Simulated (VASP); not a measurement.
# CaZnSiH2O5 (Cc) in VASP: electric field gradients with r2SCAN

Aim: the electric field gradients of CaZnSiH2O5 with r2SCAN.

All numbers are computed with VASP 6.6.1; they aren't measurements. Logs are shortened: lines on timing, memory, paths and dates and some standing lists are left out, and cuts for length are marked.

### 1 The cell of the first run

The structure is monoclinic, space group Cc (No. 9). The conventional cell has a = 5.166 Å, b = 16.101 Å, c = 5.474 Å, α = 90.00°, β = 103.28°, γ = 90.00°. Ca (site symmetry 1) has 11 O at 2.33 to 3.90 Å and 8 H at 2.86 to 3.80 Å and 4 Si at 3.17 to 3.78 Å and 2 Zn at 3.37 to 3.46 Å and 2 Ca at 3.58 Å within 3.9 Å. Within 2.6 Å of Zn (site symmetry 1) lie 4 O at 1.97 to 2.00 Å. Within 2.2 Å of Si (site symmetry 1) lie 4 O at 1.64 to 1.68 Å. Within 1.4 Å of H (site symmetry 1) lie 1 O at 1.00 Å. Within 1.4 Å of H (site symmetry 1) lie 1 O at 1.02 Å. O (site symmetry 1) has 2 H at 1.00 to 1.02 Å within 1.4 Å. Within 2.2 Å of O (site symmetry 1) lie 1 Si at 1.65 Å and 1 H at 1.81 Å and 1 Zn at 1.99 Å. Within 2.2 Å of O (site symmetry 1) lie 1 Si at 1.68 Å and 2 Zn at 2.00 Å.

### 2 Electric field gradients, r2SCAN

File POSCAR:

```
CaZnSiH2O5
1.0
    2.5829770000     -8.0503580000      0.0000000000
    2.5829770000      8.0503580000      0.0000000000
   -1.2572240000      0.0000000000      5.3276410000
Ca Zn Si H O
2 2 2 4 10
Direct
    0.0764870000      0.2200540000      0.8555810000
    0.2200540000      0.0764870000      0.3555810000
    0.7421810000      0.2414890000      0.4968360000
    0.2414890000      0.7421810000      0.9968360000
    0.6211710000      0.3455750000      0.9766020000
    0.3455750000      0.6211710000      0.4766020000
    0.9277090000      0.7619500000      0.7731780000
    0.7619500000      0.9277090000      0.2731780000
    0.6877840000      0.6638820000      0.5985520000
    0.6638820000      0.6877840000      0.0985520000
    0.8961170000      0.8131730000      0.6394240000
    0.8131730000      0.8961170000      0.1394240000
    0.6682830000      0.9548970000      0.5431330000
    0.9548970000      0.6682830000      0.0431330000
    0.5637420000      0.1505110000      0.1486250000
    0.1505110000      0.5637420000      0.6486250000
    0.5248180000      0.2075020000      0.6780340000
    0.2075020000      0.5248180000      0.1780340000
    0.3485330000      0.4389420000      0.5500360000
    0.4389420000      0.3485330000      0.0500360000
```

File INCAR.step1:

```
  PREC = Accurate
  ENCUT = 520
  ISMEAR = -1
  SIGMA = 0.02
  LREAL = Auto
  LASPH = T
  NELM = 100
  NBANDS = 74
  GGA = PE
  ALGO = Normal
  EDIFF = 1E-4
  LWAVE = T
  LCHARG = F
```

File INCAR.step2:

```
  PREC = Accurate
  ENCUT = 520
  EDIFF = 1E-8
  ISMEAR = -1
  SIGMA = 0.02
  LREAL = Auto
  LASPH = T
  NELM = 100
  ALGO = Normal
  ISIF = 2
  LWAVE = F
  LCHARG = F
  METAGGA = R2SCAN
  LMIXTAU = T
  LEFG = T
  NBANDS = 74
  ISTART = 1
```

File KPOINTS:

```
regular mesh
0
Gamma
  5 5 4
```

Potentials or basis: VASP PAW PBE potentials, release 64 (Ca_sv, Zn, Si, H, O).

Started as:

```bash
cat potpaw_PBE.64/Ca_sv/POTCAR potpaw_PBE.64/Zn/POTCAR potpaw_PBE.64/Si/POTCAR potpaw_PBE.64/H/POTCAR potpaw_PBE.64/O/POTCAR > POTCAR
cp INCAR.step1 INCAR
mpirun -np 1 vasp_std > vasp.out
cp INCAR.step2 INCAR
mpirun -np 1 vasp_std > vasp.out
```

OUTCAR:

```text
PREC = Accurate
   ENCUT = 520
   EDIFF = 1E-8
   ISMEAR = -1
   LREAL = Auto
   LASPH = T
   NELM = 100
   ISIF = 2
   METAGGA = R2SCAN
   ISTART = 1

 ion  position               nearest neighbor table
   1  0.076  0.220  0.856-  18 2.33  19 2.36  20 2.38  13 2.43  12 2.46  11 2.49
   2  0.220  0.076  0.356-  17 2.33  20 2.36  19 2.38  14 2.43  11 2.46  12 2.49
   3  0.742  0.241  0.497-  17 1.97  13 1.99  15 2.00  16 2.00
   4  0.241  0.742  0.997-  18 1.97  14 1.99  16 2.00  15 2.00
   5  0.621  0.346  0.977-  20 1.64  17 1.64  14 1.65  15 1.68
   6  0.346  0.621  0.477-  19 1.64  18 1.64  13 1.65  16 1.68
   7  0.928  0.762  0.773-  11 1.00
   8  0.762  0.928  0.273-  12 1.00
   9  0.688  0.664  0.599-  11 1.02
  10  0.664  0.688  0.099-  12 1.02
  11  0.896  0.813  0.639-   7 1.00   9 1.02   2 2.46   1 2.49
  12  0.813  0.896  0.139-   8 1.00  10 1.02   1 2.46   2 2.49
  13  0.668  0.955  0.543-   6 1.65   3 1.99   1 2.43
  14  0.955  0.668  0.043-   5 1.65   4 1.99   2 2.43
  15  0.564  0.151  0.149-   5 1.68   3 2.00   4 2.00
  16  0.151  0.564  0.649-   6 1.68   4 2.00   3 2.00
  17  0.525  0.208  0.678-   5 1.64   3 1.97   2 2.33
  18  0.208  0.525  0.178-   6 1.64   4 1.97   1 2.33
  19  0.349  0.439  0.550-   6 1.64   1 2.36   2 2.38
  20  0.439  0.349  0.050-   5 1.64   2 2.36   1 2.38

  LATTYP: Found a base centered monoclinic cell.
 ALAT       =     5.1659540000
 B/A-ratio  =     3.1166975161
 C/A-ratio  =     1.0596246354
 COS(beta)  =    -0.2296730732

  Lattice vectors:

 A1 = (   2.5829770000,  -8.0503580000,   0.0000000000)
 A2 = (   2.5829770000,   8.0503580000,   0.0000000000)
 A3 = (  -1.2572240000,   0.0000000000,   5.3276410000)

Analysis of symmetry for initial positions (statically):
=====================================================================
 Subroutine PRICEL returns:
 Original cell was already a primitive cell.

 Routine SETGRP: Setting up the symmetry group for a
 base centered monoclinic supercell.

 Subroutine GETGRP returns: Found  2 space group operations
 (whereof  1 operations were pure point group operations)
 out of a pool of  4 trial point group operations.

The static configuration has the point symmetry C_1 .
 The point group associated with its full space group is C_1h.

Analysis of symmetry for dynamics (positions and initial velocities):
=====================================================================
 Subroutine PRICEL returns:
 Original cell was already a primitive cell.

 Routine SETGRP: Setting up the symmetry group for a
 base centered monoclinic supercell.

 Subroutine GETGRP returns: Found  2 space group operations
 (whereof  1 operations were pure point group operations)
 out of a pool of  4 trial point group operations.

The dynamic configuration has the point symmetry C_1 .
 The point group associated with its full space group is C_1h.

 Subroutine INISYM returns: Found  2 space group operations
 (whereof  1 operations are pure point group operations),
 and found     1 'primitive' translations

----------------------------------------------------------------------------------------

                                     Primitive cell

  volume of cell :     221.5648

  direct lattice vectors                    reciprocal lattice vectors
     2.582977000 -8.050358000  0.000000000     0.193575088 -0.062109039  0.045680114
     2.582977000  8.050358000  0.000000000     0.193575088  0.062109039  0.045680114
    -1.257224000  0.000000000  5.327641000     0.000000000  0.000000000  0.187700335

  length of vectors
     8.454586572  8.454586572  5.473972124     0.208363913  0.208363913  0.187700335

  position of ions in fractional coordinates (direct lattice)
     0.076487000  0.220054000  0.855581000
     0.220054000  0.076487000  0.355581000
     0.742181000  0.241489000  0.496836000
     0.241489000  0.742181000  0.996836000
[... 115 lines left out ...]
   IBRION =     -1    ionic relax: 0-MD 1-quasi-New 2-CG
   NFREE  =      0    steps in history (QN), initial steepest desc. (CG)
   ISIF   =      2    stress and relaxation
   ISYM   =      2    0-nonsym 1-usesym 2-fastsym
   POTIM  = 0.5000    time-step for ionic-motion
   TEBEG  =    0.0;   TEEND  =   0.0 temperature during run
   PSTRESS=    0.0 pullay stress
   NELECT =     116.0000    total number of electrons
   NUPDOWN=      -1.0000    fix difference up-down
   EMIN   =  10.00;   EMAX   =-10.00  energy-range for DOS
   EFERMI =   0.00;   METHOD = LEGACY
   ISMEAR =    -1;   SIGMA  =   0.02  broadening in eV -4-tet -1-fermi 0-gaus
   EFERMI_NEDOS =   21; number of points for ismear=-14 and -15
   IALGO  =     38    algorithm
   IMIX   =      4    mixing-type and parameters
     AMIX     =   0.40;   BMIX     =  1.00
     AMIX_MAG =   1.60;   BMIX_MAG =  1.00
  volume/ion in A,a.u.               =      11.08        74.76
  Fermi-wavevector in a.u.,A,eV,Ry     =   1.319453  2.493405 23.687148  1.740956
  Thomas-Fermi vector in A             =   2.449350
   LORBIT       =      0    0 simple, 1 ext, 2 COOP (PROOUT), +10 PAW based schemes
   METAGGA = R2SCAN    functional components
   LHFCALC =     F    Hartree Fock is set to
   AEXX    =    0.0000 exact exchange contribution
   IVDW    =     0    specifies the selected vdW correction
   LEPSILON=     F    determine dielectric tensor
   LRPA    =     F    only Hartree local field effects (RPA)
 non-spin polarized calculation
  energy-cutoff  :      520.00
  volume of cell :      221.56
 maximum number of plane-waves:      5985
   NGX = 31   NGY = 31   NGZ = 21

 number of electron     116.0000010 magnetization

 Free energy of the ion-electron system (eV)
  ---------------------------------------------------
  ext. energy  EPLUGINS =         0.00000000
  ---------------------------------------------------
  free energy    TOTEN  =      -168.79763276 eV

  energy without entropy =     -168.79763276  energy(sigma->0) =     -168.79763276

 E-fermi :   1.1466     XC(G=0): -10.3642

 val. band max:        0.5828467914   @ k =   0.0000   0.0000   0.0000
 cond. band min:       4.7334764963   @ k =   0.0000   0.0000   0.0000
 fundamental gap:      4.1506297049
 Fermi energy:         1.1466181330

 k-point     1 :       0.0000    0.0000    0.0000
  band No.  band energies     occupation
      1     -38.4313      2.00000
      2     -38.4133      2.00000
      3     -19.9505      2.00000
      4     -19.6984      2.00000
      5     -18.9926      2.00000
      6     -18.8665      2.00000
[... 1741 lines left out ...]
     69       9.5544      0.00000
     70       9.5616      0.00000

 [... further k-points ...]

 [bands above 70 left out]

------------------------ aborting loop because EDIFF is reached ----------------------------------------

  FORCE on cell =-STRESS in cart. coord.  units (eV):
  Direction    XX          YY          ZZ          XY          YZ          ZX
  --------------------------------------------------------------------------------------
  -------------------------------------------------------------------------------------
  Total       -6.0964009     -6.5243820     -6.0799464      0.0000000      0.0000000     -0.1313319
  in kB      -44.0842461    -47.1790597    -43.9652606      0.0000000      0.0000000     -0.9496863
  external PRESSURE =     -45.0761888 kB  Pullay stress =       0.0000000 kB

 VOLUME and BASIS-vectors are now :
 -----------------------------------------------------------------------------
  energy-cutoff  :      520.00
  volume of cell :      221.56
      direct lattice vectors                 reciprocal lattice vectors
     2.582977000 -8.050358000  0.000000000     0.193575088 -0.062109039  0.045680114
     2.582977000  8.050358000  0.000000000     0.193575088  0.062109039  0.045680114
    -1.257224000  0.000000000  5.327641000     0.000000000  0.000000000  0.187700335

 POSITION                                       TOTAL-FORCE (eV/Angst)
 -----------------------------------------------------------------------------------
     -0.30970      1.15577      4.55823        -0.012770     -0.006329     -0.024516
      0.31891     -1.15577      1.89441        -0.012770      0.006329     -0.024516
      1.91616     -4.03075      2.64696        -0.037787     -0.032185      0.018966
      1.28755      4.03075      5.31078        -0.037787      0.032185      0.018966
      1.26928     -2.21865      5.20298        -0.019327      0.037036      0.018051
      1.89789      2.21865      2.53916        -0.019327     -0.037036      0.018051
[... 12 lines left out ...]
      1.34251      0.72782      2.93039         0.130154      0.376471     -0.113549
      1.97112     -0.72782      0.26657         0.130154     -0.376471     -0.113549
 -----------------------------------------------------------------------------------
    total drift:                                0.005254      0.000000      0.017292

  FREE ENERGIE OF THE ION-ELECTRON SYSTEM (eV)
  ---------------------------------------------------
  free  energy   TOTEN  =      -168.7976327615 eV

  energy  without entropy=     -168.7976327615  energy(sigma->0) =     -168.79763276

 Electric field gradients (V/A^2)
---------------------------------------------------------------------
 ion       V_xx      V_yy      V_zz      V_xy      V_xz      V_yz
---------------------------------------------------------------------
   1       5.878     8.225   -14.103     5.213    -1.705    -6.894
   2       5.878     8.225   -14.103    -5.213    -1.705     6.894
   3      16.958   -26.437     9.479    18.609    -7.489     7.664
   4      16.958   -26.437     9.479   -18.609    -7.489    -7.664
   5       0.903    -0.200    -0.703     8.528    -0.816   -11.522
   6       0.903    -0.200    -0.703    -8.528    -0.816    11.522
[... 12 lines left out ...]
  19      -6.366    36.799   -30.432    13.784    -3.754   -16.116
  20      -6.366    36.799   -30.432   -13.784    -3.754    16.116
---------------------------------------------------------------------

 Electric field gradients after diagonalization (V/A^2)
 (convention: |V_zz| > |V_xx| > |V_yy|)
----------------------------------------------------------------------
 ion       V_xx      V_yy      V_zz     asymmetry (V_yy - V_xx)/ V_zz
----------------------------------------------------------------------
   1      13.919     2.144   -16.062       0.733
   2      13.919     2.144   -16.062       0.733
   3      25.198    10.273   -35.470       0.421
   4      25.198    10.273   -35.470       0.421
   5     -14.154    -0.445    14.599       0.939
   6     -14.154    -0.445    14.599       0.939
[... 12 lines left out ...]
  19     -34.110   -10.359    44.470       0.534
  20     -34.110   -10.359    44.470       0.534
----------------------------------------------------------------------

           NMR quadrupolar parameters

 Cq : quadrupolar parameter    Cq=e*Q*V_zz/h
 eta: asymmetry parameters     (V_yy - V_xx)/ V_zz
 Q  : nuclear electric quadrupole moment in mb (millibarn)
----------------------------------------------------------------------
 ion       Cq(MHz)       eta       Q (mb)
----------------------------------------------------------------------
   1      -0.039       0.733       1.000
   2      -0.039       0.733       1.000
   3      -0.086       0.421       1.000
   4      -0.086       0.421       1.000
   5       0.035       0.939       1.000
   6       0.035       0.939       1.000
[... 12 lines left out ...]
  19       0.108       0.534       1.000
  20       0.108       0.534       1.000
----------------------------------------------------------------------
```

Run time: 43 min. Hardware: 1 thread of Intel Xeon 6975P-C (Granite Rapids), shared host; peak memory 0.68 GiB.

Results:

```yaml
Free_energy: -168.7976 eV
Pressure: -4.5 GPa
Largest_force: 0.445 eV/Å
Band_gap_on_the_k_mesh: 4.15 eV
Largest_electric_field_gradient_by_atom: Ca -16.1; Zn -35.5; Si +14.6; H +28.8, +23.2 (each value once); O -118.2, +44.9, -68.3, +56.9, +44.5 (each value once) V/Å²
```

Forces in eV/Å, atoms in the order of the input:
```
Ca  -0.013 -0.006 -0.025
Ca  -0.013  0.006 -0.025
Zn  -0.038 -0.032  0.019
Zn  -0.038  0.032  0.019
Si  -0.019  0.037  0.018
Si  -0.019 -0.037  0.018
H    0.109  0.298 -0.266
H    0.109 -0.298 -0.266
H    0.289 -0.151  0.120
H    0.289  0.151  0.120
O   -0.382 -0.093  0.209
O   -0.382  0.093  0.209
O   -0.291  0.161 -0.141
O   -0.291 -0.161 -0.141
O    0.039  0.144 -0.110
O    0.039 -0.144 -0.110
O    0.176 -0.078  0.289
O    0.176  0.078  0.289
O    0.130  0.376 -0.114
O    0.130 -0.376 -0.114
```

Electric field gradients, principal values (V/Å²):
```tsv
atom	least	middle	greatest (by size)
1 Ca	2.144	13.919	-16.062
2 Ca	2.144	13.919	-16.062
3 Zn	10.273	25.198	-35.470
4 Zn	10.273	25.198	-35.470
5 Si	-0.445	-14.154	14.599
6 Si	-0.445	-14.154	14.599
7 H	-12.459	-16.370	28.829
8 H	-12.459	-16.370	28.829
9 H	-9.885	-13.337	23.222
10 H	-9.885	-13.337	23.222
11 O	9.405	108.781	-118.187
12 O	9.405	108.781	-118.187
13 O	-10.318	-34.630	44.948
14 O	-10.318	-34.630	44.948
15 O	17.759	50.561	-68.320
16 O	17.759	50.561	-68.320
17 O	-8.829	-48.078	56.906
18 O	-8.829	-48.078	56.906
19 O	-10.359	-34.110	44.470
20 O	-10.359	-34.110	44.470
```

Caveat: the cell stands under tension; without QUAD_EFG the Cq values of the log hold for a quadrupole moment of 1 mb, not for the nuclei; the PAW data sets were made with another functional, which shifts forces and pressure a little; an odd mesh through Γ misses points on the zone boundary, where band edges can lie.
